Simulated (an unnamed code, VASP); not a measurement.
# Cross-check of SnS between VASP and the unnamed code, part 2 of 2

Aim: how closely do two programs agree when they are given the same cell, functional and k mesh? Of the first pair: The structure shown is the start of the unnamed-code relaxation below; VASP solves that cell, so the two are compared at the walk's first step.

VASP 6.6.1 and the unnamed code.

So far. Step 3 (VASP: single point, PBEsol with D3(BJ), start cell …): The run ends at a pressure of 2.66 GPa, with forces up to 0.12 eV/Å.

### Step 6. VASP: single point, PBEsol with D3(BJ), cell relaxed in part, pair 2

Level of this step: PBEsol with D3(BJ); plane waves and PAW (S, Sn_d) (VASP).

The same cell, functional, mesh and smearing now go to VASP, with its own data sets.

INCAR reads:

```
SYSTEM = SnS
PREC = Accurate
ENCUT = 500
EDIFF = 1E-06
NELM = 120
ISMEAR = 0
SIGMA = 0.02
LREAL = .FALSE.
ALGO = Normal
GGA = PS
IVDW = 12
NBANDS = 49
LORBIT = 11
LWAVE = .FALSE.
LCHARG = .FALSE.
ISIF = 2
LASPH = .TRUE.
GGA_COMPAT = .FALSE.
EFERMI = MIDGAP
KPAR = 2
```

POSCAR reads:

```
SnS
1.0
   10.7714959764      0.0000000000      0.0000000000
    0.0000000000      3.9259306692      0.0000000000
    0.0000000000      0.0000000000      4.0240149736
S Sn
4 4
Direct
    0.8566293367      0.2500000000      0.4781997918
    0.6433706633      0.7500000000      0.9781997918
    0.3566293367      0.2500000000      0.0218002082
    0.1433706633      0.7500000000      0.5218002082
    0.1168123127      0.2500000000      0.0764611173
    0.3831876873      0.7500000000      0.5764611173
    0.6168123127      0.2500000000      0.4235388827
    0.8831876873      0.7500000000      0.9235388827
```

KPOINTS reads:

```
Automatic mesh
0
Gamma
4 8 8
0 0 0
```

Potentials, in the order of the species: S and Sn_d (PBE family, release 64).

On the command line:

```
mpirun -np 2 vasp_std
```

Numbers of over 12 decimals in the logs are rounded to 6 here.

Log:

```text
[banner, memory and clock lines left out]
running    2 mpi-ranks, on    1 nodes
[...]
[... a notice as in an earlier step ...]

 LDA part: xc-table for (Slater+PW92), standard interpolation
 POSCAR, INCAR and KPOINTS ok, starting setup
[...]
entering main loop
       N       E                     dE             d eps       ncg     rms          rms(c)
DAV:   1     0.903754929433E+03    0.90375E+03   -0.36135E+04  7962   0.225E+03
DAV:   2     0.125051767149E+03   -0.77870E+03   -0.75381E+03  7350   0.640E+02
DAV:   3    -0.272482035111E+02   -0.15230E+03   -0.14493E+03  8581   0.216E+02
DAV:   4    -0.386690455659E+02   -0.11421E+02   -0.11179E+02  8899   0.588E+01
[...]
DAV:  11    -0.381481929330E+02   -0.21452E-04   -0.18413E-04  9884   0.701E-02    0.320E-02
DAV:  12    -0.381481926473E+02    0.28570E-06   -0.32741E-05  9833   0.308E-02    0.733E-03
DAV:  13    -0.381481928811E+02   -0.23382E-06   -0.33206E-06  6982   0.118E-02
   1 F= -.40942371E+02 E0= -.40942371E+02  d E =-.793327E-11
```

From OUTCAR (step 6):

```text
 Edisp (eV)   -2.79418

  Total       2.34191     2.36513     2.40552     0.00000     0.00000     0.00000
  in kB      22.04972    22.26827    22.64857     0.00000     0.00000     0.00000
  external pressure =       22.32 kB  Pullay stress =        0.00 kB

 POSITION                                       TOTAL-FORCE (eV/Angst)
 -----------------------------------------------------------------------------------
      9.22718      0.98148      1.92428         0.002811      0.000000     -0.002567
      6.93006      2.94445      3.93629        -0.002811      0.000000     -0.002567
      3.84143      0.98148      0.08772         0.002811      0.000000      0.002567
      1.54432      2.94445      2.09973        -0.002811     -0.000000      0.002567
      1.25824      0.98148      0.30768        -0.005165     -0.000000     -0.004289
      4.12750      2.94445      2.31969         0.005165      0.000000     -0.004289
      6.64399      0.98148      1.70433        -0.005165      0.000000      0.004289
      9.51325      2.94445      3.71633         0.005165     -0.000000      0.004289
 -----------------------------------------------------------------------------------
    total drift:                               -0.000000     -0.000000      0.000000

  FREE ENERGIE OF THE ION-ELECTRON SYSTEM (eV)
  ---------------------------------------------------
  free  energy   TOTEN  =       -40.9423714794 eV

  energy  without entropy=      -40.9423714794  energy(sigma->0) =      -40.94237148

[... 1 part as in an earlier step ...]

[... 2 further parts left out ...]
[key lines of the parts left out:]
E-fermi :   8.0796
```

The run ends at a pressure of 2.23 GPa, with forces up to 0.0067 eV/Å.

### Step 7. Side by side

What differs besides the data sets and the points named for the pairs above, as far as they apply: the cutoff is 420 eV in the unnamed code and 500 eV in VASP; the unnamed code's pressure holds a Pulay correction, VASP's none. Total energies have different zeros and are not compared.

The two programs side by side:

| quantity | unnamed code | VASP | difference |
| --- | --- | --- | --- |
| pressure (GPa) | 2.24 | 2.23 | +0.01 |
| gap on the k mesh (eV) | 0.171 | 0.163 | +0.008 |

The largest component of a force difference here is 5 meV/Å. A gap on the mesh is an upper bound, since the band edges may lie between its points.

### Step 8. The unnamed code: relaxation, PBEsol with D3(BJ)

The two programs are compared at the cell with which this relaxation starts, whose forces are those of its first step. The cell compared in this pair holds 173.71 Å³, against 170.17 Å³ for the pair before.

The structure compared here is the start of the unnamed-code relaxation; VASP solves that cell, so the two are compared at the walk's first step.

input.yaml reads:

```yaml
crystal:
  lattice:
    - [10.831279288, 0.0, 0.0]
    - [0.0, 3.926728477, 0.0]
    - [0.0, 0.0, 4.0843453234]
  atoms:
    - { symbol: S, position: [0.8552813395, 0.25, 0.4758200643] }
    - { symbol: S, position: [0.6447186605, 0.75, 0.9758200643] }
    - { symbol: S, position: [0.3552813395, 0.25, 0.0241799357] }
    - { symbol: S, position: [0.1447186605, 0.75, 0.5241799357] }
    - { symbol: Sn, position: [0.1171935832, 0.25, 0.0931476315] }
    - { symbol: Sn, position: [0.3828064168, 0.75, 0.5931476315] }
    - { symbol: Sn, position: [0.6171935832, 0.25, 0.4068523685] }
    - { symbol: Sn, position: [0.8828064168, 0.75, 0.9068523685] }
kpoints:
  mp_grid: { grid: [4, 8, 8] }
hamiltonian:
  xc: pbesol
  dispersion: d3bj
  pseudopotentials: { kind: paw, paw: { folder: soft_1 }, xc_functional: pbe }
scf:
  occupations: { method: gaussian, width: 0.02 }
output:
  forces: true
  stress: true
  eigenvalues: true
relax:
  adjacent_minimum: "off"
  f_tol: 0.001
  max_steps: 60
  cell: { stress_tol: 0.01, fix: [volume] }
```

On the command line:

```
dft run input.yaml --threads 4 --pin off --max-ram 16384MiB --backend cpu --events-out ev --progress --plain --runs-dir out
```

Log:

```text
[...]
Crystal: 8 atoms, lattice volume = 173.713 Å³
Basis set: ecut = 420 eV, 3433 PW (Γ), exchange–correlation on 150×54×60 points (8 copies of the dense FFT grid, shifted against one another)
Bands: 48, of which v1, the nominal top of the filled ones, is band 40 counted from 1 (39 counted from 0)
Symmetry: 8 space group operations
[...]
k-points: 75 of 256
[...]
atoms:
    - { symbol: S, position: [0.855926, 0.250000, 0.476811] }
    - { symbol: S, position: [0.644074, 0.750000, 0.976811] }
    - { symbol: S, position: [0.355926, 0.250000, 0.023189] }
    - { symbol: S, position: [0.144074, 0.750000, 0.523189] }
    - { symbol: Sn, position: [0.116948, 0.250000, 0.085325] }
    - { symbol: Sn, position: [0.383052, 0.750000, 0.585325] }
    - { symbol: Sn, position: [0.616948, 0.250000, 0.414675] }
    - { symbol: Sn, position: [0.883052, 0.750000, 0.914675] }
[key lines of the parts left out:]
SCF converged after 7 iterations
Free energy (F): -27345.461934 eV
Fermi energy:    10.134534 eV
P = ⅓ Tr σ = 1.0426 GPa (10.426 kbar)
```

Elapsed: 24 s, on 4 threads of AMD EPYC 9R45 (Zen 5), shared host; peak memory 0.88 GiB.

### Step 9. VASP: single point, PBEsol with D3(BJ), start cell, pair 3

The same cell, functional, mesh and smearing now go to VASP, with its own data sets.

Edit INCAR of step 6 so:

```diff
@@ -2,3 +2,3 @@
 PREC = Accurate
-ENCUT = 500
+ENCUT = 400
 EDIFF = 1E-06
```

POSCAR reads:

```
SnS
1.0
   10.8312790000      0.0000000000      0.0000000000
    0.0000000000      3.9267280000      0.0000000000
    0.0000000000      0.0000000000      4.0843450000
S Sn
4 4
Direct
    0.8552813569      0.2500000000      0.4758199907
    0.6447186893      0.7500000000      0.9758201131
    0.3552813107      0.2500000000      0.0241798869
    0.1447186431      0.7500000000      0.5241800093
    0.1171935466      0.2500000000      0.0931476161
    0.3828064073      0.7500000000      0.5931477385
    0.6171935927      0.2500000000      0.4068525063
    0.8828064534      0.7500000000      0.9068523839
```

KPOINTS is that of step 6.

On the command line:

```
mpirun -np 2 vasp_std
```

Log:

```text
[... set-up lines as in an earlier step ...]
 entering main loop
       N       E                     dE             d eps       ncg     rms          rms(c)
DAV:   1     0.833133307378E+03    0.83313E+03   -0.32054E+04  7864   0.195E+03
DAV:   2     0.106599653720E+03   -0.72653E+03   -0.70380E+03  7374   0.566E+02
DAV:   3    -0.297729982200E+02   -0.13637E+03   -0.13046E+03  8778   0.200E+02
DAV:   4    -0.388511267201E+02   -0.90781E+01   -0.89282E+01  8708   0.532E+01
[...]
DAV:  11    -0.382382469950E+02   -0.19494E-04   -0.16598E-04 10085   0.704E-02    0.316E-02
DAV:  12    -0.382382466400E+02    0.35498E-06   -0.24998E-05  9653   0.272E-02    0.735E-03
DAV:  13    -0.382382471753E+02   -0.53535E-06   -0.18540E-06  6106   0.838E-03
   1 F= -.40973702E+02 E0= -.40973702E+02  d E =-.593606E-38
```

OUTCAR, selected parts (step 9):

```text
 Edisp (eV)   -2.73545

  Total       1.60238     1.60214     1.57295     0.00000     0.00000     0.00000
  in kB      14.77891    14.77671    14.50748     0.00000     0.00000     0.00000
  external pressure =       14.69 kB  Pullay stress =        0.00 kB

 POSITION                                       TOTAL-FORCE (eV/Angst)
 -----------------------------------------------------------------------------------
      9.26379      0.98168      1.94341         0.066625      0.000000     -0.051882
      6.98313      2.94505      3.98559        -0.066625     -0.000000     -0.051882
      3.84815      0.98168      0.09876         0.066625     -0.000000      0.051882
      1.56749      2.94505      2.14093        -0.066625     -0.000000      0.051882
      1.26936      0.98168      0.38045        -0.103881     -0.000000     -0.062664
      4.14628      2.94505      2.42262         0.103881      0.000000     -0.062664
      6.68500      0.98168      1.66173        -0.103881     -0.000000      0.062664
      9.56192      2.94505      3.70390         0.103881      0.000000      0.062664
 -----------------------------------------------------------------------------------
    total drift:                                0.000494     -0.000000     -0.000025

  FREE ENERGIE OF THE ION-ELECTRON SYSTEM (eV)
  ---------------------------------------------------
  free  energy   TOTEN  =       -40.9737021134 eV

  energy  without entropy=      -40.9737021134  energy(sigma->0) =      -40.97370211

[... 1 part as in an earlier step ...]

[... 2 further parts left out ...]
[key lines of the parts left out:]
E-fermi :   7.8185
```

The run ends at a pressure of 1.47 GPa, with forces up to 0.12 eV/Å.

### Step 10. Side by side

Forces (eV/Å; atoms numbered as in POSCAR):

| atom | unnamed code x, y, z | VASP x, y, z |
| --- | --- | --- |
| S1 | 0.064, 0.000, -0.047 | 0.067, 0.000, -0.052 |
| S2 | -0.064, 0.000, -0.047 | -0.067, 0.000, -0.052 |
| S3 | 0.064, 0.000, 0.047 | 0.067, 0.000, 0.052 |
| S4 | -0.064, 0.000, 0.047 | -0.067, 0.000, 0.052 |
| Sn5 | -0.098, 0.000, -0.057 | -0.104, 0.000, -0.063 |
| Sn6 | 0.098, 0.000, -0.057 | 0.104, 0.000, -0.063 |
| Sn7 | -0.098, 0.000, 0.057 | -0.104, 0.000, 0.063 |
| Sn8 | 0.098, 0.000, 0.057 | 0.104, 0.000, 0.063 |

The forces differ by 4.1 meV/Å r.m.s., which is 6.8 % of the r.m.s. force of 0.060 eV/Å (both taken over all components).

### Step 11. Summary of results

| Quantity | Value |
| --- | --- |
| r.m.s. force difference (single point, PBEsol with D3(BJ), start cell, pair 1) | 4.1 meV/Å |
| difference in gap on the k mesh (single point, PBEsol with D3(BJ), cell relaxed in part, pair 2) | 0.0079 eV |
| r.m.s. force difference (single point, PBEsol with D3(BJ), start cell, pair 3) | 4.1 meV/Å |

What this shows: The r.m.s. force difference is 4.1 meV/Å (single point, PBEsol with D3(BJ), start cell, pair 3), within the 12 meV/Å picked in this series as the mark of a large difference. 1 further pair of this series is not shown here. Such differences can come from data sets, numerical settings and the points named under the comparisons, not from the functional's error against experiment.

[Lines on the potential files, build, host, timing and source positions are cut from VASP's logs without a mark.]

[Logs are printed without paths, hosts, clocks, repeated set-up lines and the standing remarks that a program may print on its own settings, such as how far it seeks lower states.]

[Hosts, paths, dates, database ids (printed as entryN), source tags and the programs' standing remarks are cut or masked in the printed files.]

[VASP runs that did not converge can be left out without a line of their own.]
